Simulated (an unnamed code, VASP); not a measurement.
**GaP: VASP beside the unnamed code**

Aim: how closely do two programs agree when they are given the same cell, functional and k mesh? The cell is taken from a series of runs on this material, whose earlier steps may have relaxed, scaled, displaced or heated it; both programs get it as it stands.

Main program and level: unnamed code; plane waves, with VASP 6.6.1 beside it; PBE.

## (1) Starting point

Symmetry: I-4m2, No. 119, tetragonal system. Conventional cell: a = 3.861 Å, b = 3.861 Å, c = 5.672 Å, α = 90.00°, β = 90.00°, γ = 90.00°. P has 4 Ga at 2.40 Å nearest. Nearest to Ga lie 4 P at 2.40 Å. Farther neighbours are not listed.

## (2) the unnamed code: zone-centre phonons, PBE

The unnamed code runs on its PAW soft_1 files.

Second derivatives magnify differences that forces hide, and they need a tight electronic threshold.

input.yaml

```yaml
crystal:
  lattice:
    - [0.0, 2.7303771464, 2.8358577338]
    - [2.7303771464, 0.0, 2.8358577338]
    - [2.7303771464, 2.7303771464, 0.0]
  atoms:
    - { symbol: P, position: [0.75, 0.75, 0.75] }
    - { symbol: Ga, position: [0.0, 0.0, 0.0] }
kpoints:
  mp_grid: { grid: [12, 12, 12] }
hamiltonian:
  xc: pbe
  pseudopotentials: { kind: paw, paw: { folder: soft_1 } }
scf:
  occupations: { method: fixed }
output:
  eigenvalues: true
phonons:
  method: dfpt
  dielectric: true
  rigid_motions: translations
```

The run is started by

```sh
dft run input.yaml --threads 4 --pin off --max-ram 10240MiB --backend cpu --events-out ev --progress --plain --runs-dir out
```

Numbers of over 12 decimals in the logs are rounded to 6 here.

Log:

```text
Engine: dft, aarch64-unknown-linux-gnu
Pseudopotentials: kind: paw
Pseudopotential: P, paw, valence charge 5, recommended cutoff 420 eV (normal), soft_1/P.paw
Pseudopotential: Ga, paw, valence charge 13, recommended cutoff 420 eV (normal), soft_1/Ga.paw
Functional definition: PBE
  parameter kappa = 0.804
  parameter beta = 0.066725
  exchange = pbe_x(kappa = kappa, mu = beta*pi^2/3)
  correlation = pbe_c(beta = beta)
Crystal: 2 atoms, lattice volume = 42.282 Å³
Basis set: ecut = 420 eV, 853 PW (Γ), exchange–correlation on 54×54×54 points (8 copies of the dense FFT grid, shifted against one another)
Bands: 13, of which v1, the nominal top of the filled ones, is band 9 counted from 1 (8 counted from 0)
Symmetry: 8 space group operations
k-points: 868 of 1728 (irreducible under 1 space group operation, time reversal used)
Non-local potential: P, projectors of the file, l = 0: 2, l = 1: 2, l = 2: 1
Non-local potential: Ga, projectors of the file, l = 0: 2, l = 1: 2, l = 2: 3, l = 3: 1
PAW form: soft (Blöchl's): semilocal exchange-correlation on the pseudo side does not see the compensation charge
PAW one-centre angular grid: P, 110 points (default); XC on 64 Gauss nodes
PAW one-centre angular grid: Ga, 590 points (default); XC on 64 Gauss nodes
Initial density: superposition of atomic densities (chi_scale 0.1, normalization cell, long waves kept (reshape's long-wave potential 0.00 eV rms))
Initial wavefunctions: pseudopotential atomic-orbital guess
Functional: x = pbe(κ = 0.804, μ = 0.219515), c = pbe(β = 0.066725)
SCF iter   1: F=—  HF=-4539.690074 eV  |F-HF|=—  |Δ(HF+E_count)|=         —  Δρ=4.48e-2  dr2=6.72e-1  ethr=3.10e-3  ⟨swp⟩=5.0  Hψ=60566  notcnv=0  defer=1671
preconditioner: auto → none  [insulator: Δε(μ)=1.536 eV  Ē_g=15.156 eV  n_scr=14 (ndim 8)  ℏωp=24.2 eV  f_vac=0.000  ε∞_Penn≈3.6]
SCF iter   2: F=—  HF=-4539.561188 eV  |F-HF|=—  |Δ(HF+E_count)|=   1.29e-1  Δρ=2.10e-2  dr2=1.01e-1  ethr=3.10e-3  ⟨swp⟩=2.1  Hψ=20782  notcnv=0  defer=1633
SCF iter   3: F=—  HF=-4539.557662 eV  |F-HF|=—  |Δ(HF+E_count)|=   3.53e-3  Δρ=5.65e-3  dr2=1.35e-2  ethr=5.63e-4  ⟨swp⟩=3.0  Hψ=20849  notcnv=0  defer=1719
SCF iter   4: F=—  HF=-4539.554127 eV  |F-HF|=—  |Δ(HF+E_count)|=   3.53e-3  Δρ=2.05e-3  dr2=7.28e-4  ethr=7.49e-5  ⟨swp⟩=2.2  Hψ=21018  notcnv=0  defer=1731
SCF iter   5: F=—  HF=-4539.553747 eV  |F-HF|=—  |Δ(HF+E_count)|=   3.80e-4  Δρ=4.32e-4  dr2=3.27e-5  ethr=4.04e-6  ⟨swp⟩=2.0  Hψ=20833  notcnv=0  defer=1735
SCF iter   6: F=—  HF=-4539.553767 eV  |F-HF|=—  |Δ(HF+E_count)|=   1.95e-5  Δρ=4.05e-5  dr2=3.12e-7  ethr=1.81e-7  ⟨swp⟩=2.9  Hψ=18784  notcnv=0  defer=300
SCF iter   7: F=—  HF=-4539.553767 eV  |F-HF|=—  |Δ(HF+E_count)|=   1.43e-7  Δρ=5.71e-6  dr2=1.04e-8  ethr=1.73e-9  ⟨swp⟩=2.0  Hψ=19091  notcnv=0  defer=6
SCF iter   8: F=-4539.553767 eV  HF=-4539.553767 eV  |F-HF|=4.91e-11  |Δ(HF+E_count)|=   2.41e-8  Δρ=2.85e-7  dr2=2.32e-11  ethr=1.00e-12  ⟨swp⟩=8.2  Hψ=91219  notcnv=0
SCF 1 converged in 8 iterations: F = -4539.553767 eV  dr2 = 2.32e-11
  greatest PAW one-centre occupation: 0.994 electrons in one spin orbital (limit 2), on the Ga atom at site 1 (counted from 0), in its partial waves of l = 2
NSCF: frozen V_eff on 3 k-points
DFPT response loops at Γ: preconditioner auto → none (the input reference at scf.mixing.eps_inf says where Resta's filter doesn't serve); β = 0.50; Broyden in place of MSR1
── the response to a field inside a basis, on 14×14×14 k-points: an SCF that follows is theirs, and a resumed run solves both again ──
Bands: 10, of which v1, the nominal top of the filled ones, is band 9 counted from 1 (8 counted from 0)
k-points: 735
Initial density: handed on by an earlier stage of this run
Initial wavefunctions: pseudopotential atomic-orbital guess (no wavefunctions were taken with the density)
Eigensolver: Dense (735 Hₖ)
SCF iter   1: F=—  HF=-4539.553296 eV  |F-HF|=—  |Δ(HF+E_count)|=         —  Δρ=1.99e-4  dr2=6.52e-6  ethr=1.00e-1
preconditioner: auto → none  [insulator: Δε(μ)=1.470 eV  Ē_g=12.998 eV  n_scr=14 (ndim 8)  ℏωp=24.2 eV  f_vac=0.011  ε∞_Penn≈4.5]
SCF iter   2: F=—  HF=-4539.553295 eV  |F-HF|=—  |Δ(HF+E_count)|=   9.30e-7  Δρ=1.54e-4  dr2=4.09e-6  ethr=3.62e-8
SCF iter   3: F=—  HF=-4539.553296 eV  |F-HF|=—  |Δ(HF+E_count)|=   1.12e-6  Δρ=3.70e-5  dr2=6.02e-7  ethr=2.27e-8
SCF iter   4: F=-4539.553295 eV  HF=-4539.553295 eV  |F-HF|=7.72e-9  |Δ(HF+E_count)|=   7.59e-7  Δρ=5.91e-6  dr2=1.19e-8  ethr=3.35e-9
SCF 1 converged in 4 iterations: F = -4539.553295 eV  dr2 = 1.19e-8
DFPT response loops at Γ: mixed as the last ones told, above
WARN: field response: ε∞ stands inside a basis, on 14×14×14 points; the force constants stand on the 12×12×12 k-mesh, whose period is 11.80 times the interband length at k = (0.0000, 0.0000, 0.0000), direct gap 1.389 eV, under 14: take them and everything formed from them as unconverged, and compare with a denser kpoints.mp_grid
SCF converged after 8 iterations
Free energy (F): -4539.553767 eV
Harris-Foulkes:  -4539.553767 eV  (|F-HF|=4.91e-11)
Internal energy: -4539.553767 eV  (E = F + TS)
E sigma→0 (E₀):  -4539.553767 eV
Fermi energy:    6.607674 eV
--- Per-component energies (eV) ---
  E_band       = -66.324081
  E_kinetic    = 179.467683
  E_local      = -1704.268971  (includes V_loc(G=0)·N_el)
  E_nonlocal   = -60.309851
  E_hartree    = 1025.357688
  E_xc         = -135.707134
  E_vxc        = -116.319258  (∫ρ·V_xc dr)
  E_paw        = -2550.173399  (= ΣΔE_a)
  E_vpaw       = -415.608919  (= ΣTr[D̂ρ^β])
  E_aug_tail   = -0.000221  (compensation charges beyond the density's cutoff)
  E_ewald      = -1293.919561
  E_smearing   = -0.000000  (= −TS)
  E_closure    = 0.000000  (closes the sum)
  Σ components = -4539.553767   (vs F -4539.553767, Δ=0.00e0)
--- Band table (eV; the first three rows and the last of 868) ---
  k-point 0: bands = [... 5 lower, -5.6346, 6.3886, 6.6077, 6.6077, 7.9963, 10.4114, 10.4114, 10.4960]
  k-point 1: bands = [... 5 lower, -5.5490, 5.6083, 6.3617, 6.5126, 8.5518, 10.5267, 10.5733, 10.6950]
  k-point 2: bands = [... 5 lower, -5.2984, 4.1772, 6.0937, 6.2865, 8.7454, 10.9297, 10.9509, 11.4446]
  k-point 867: bands = [... 5 lower, -3.7068, 0.1486, 5.3282, 5.6339, 8.0503, 11.1602, 11.3981, 14.7378]
--- Phonons (Γ-DFPT): 4 representative perturbations + reference, on 868 of 1728 k-points (Σ response iterations 12) ---
  k mesh reduced under 1 symmetry operation, with k and −k counted as one. Each operation leaves every solved perturbation unchanged. A smaller set is not considered because the run solves the response to a homogeneous field
  ASR residual: 2.291e-4 → 0.000e0 eV/Å²; symmetrization residual: 2.913e-6 eV/Å²
  ASR residual per site (eV/Å²): 5.58e-5 2.29e-4
  Γ frequencies (cm⁻¹): 0.00 0.00 0.00 338.40 338.40 338.75
  ε∞ (high-frequency dielectric tensor):
       10.689311    -0.000000    -0.000000
       -0.000000    10.689311     0.000000
       -0.000000     0.000000    11.029176
  ε⁰ (static dielectric tensor: ions relaxed, cell fixed):
       12.909319    -0.000000    -0.000000
       -0.000000    12.909319     0.000000
       -0.000000     0.000000    13.616304
  ε⁰ − ε∞ (ionic part):
        2.220008    -0.000000     0.000000
       -0.000000     2.220008     0.000000
        0.000000     0.000000     2.587128
  softest optical mode at Γ: 338.40 cm⁻¹; the repairs (sum rule, projections) moved no ω² at Γ by more than (1.02 cm⁻¹)²
  Born effective charges Z* (e; rows j = field, columns β = displacement):
    site 0:
        -2.16446    0.00000   -0.00000
         0.00000   -2.16446    0.00000
        -0.00000    0.00000   -2.33901
    site 1:
         2.16446   -0.00000    0.00000
        -0.00000    2.16446   -0.00000
         0.00000   -0.00000    2.33901
  Z* charge neutrality: 1.976e-3 e pre-enforcement
  solved inside a basis spanned on kpoints, on 14×14×14 k-points transformed towards the longest dipole: ε∞ is read to err by 3.0e-2, Z* by 1.5e-2 e (field_mesh: kpoints solves on kpoints); Z* is corrected for what the basis lacks
  optical modes at Γ without the LO–TO term, one row a degenerate level:
      ω (cm⁻¹)  modes    IR ((D/Å)²/amu)
        338.40      2            10.0794
        338.75      1             5.8853
  optical modes at Γ + LO–TO along q̂ = [1.0000, 0.0000, 0.0000]:
      ω (cm⁻¹)  modes    IR ((D/Å)²/amu)
        338.40      1             5.0397
        338.75      1             5.8853
        371.88      1             5.0397
  optical modes at Γ + LO–TO along q̂ = [0.0000, 1.0000, 0.0000]:
      ω (cm⁻¹)  modes    IR ((D/Å)²/amu)
        338.40      1             5.0397
        338.75      1             5.8853
        371.88      1             5.0397
  optical modes at Γ + LO–TO along q̂ = [0.0000, 0.0000, 1.0000]:
      ω (cm⁻¹)  modes    IR ((D/Å)²/amu)
        338.40      2            10.0794
        376.39      1             5.8853
```

Run time: 2 min. Hardware: 4 threads of Arm Neoverse V1, shared host; peak memory 2 GiB.

The column dr2 measures how far the density is from self-consistency, as an energy; F and HF (Harris–Foulkes) agree once it is small.

(Part 1 of 2 ends here.)

[Lines on the potential files, build, host, timing and source positions are cut from VASP's logs without a mark.]

[Logs are printed without paths, hosts, clocks, repeated set-up lines and the standing remarks that a program may print on its own settings, such as how far it seeks lower states.]

[Hosts, paths, dates, database ids (printed as entryN), source tags and the programs' standing remarks are cut or masked in the printed files.]

[VASP runs that did not converge can be left out without a line of their own.]
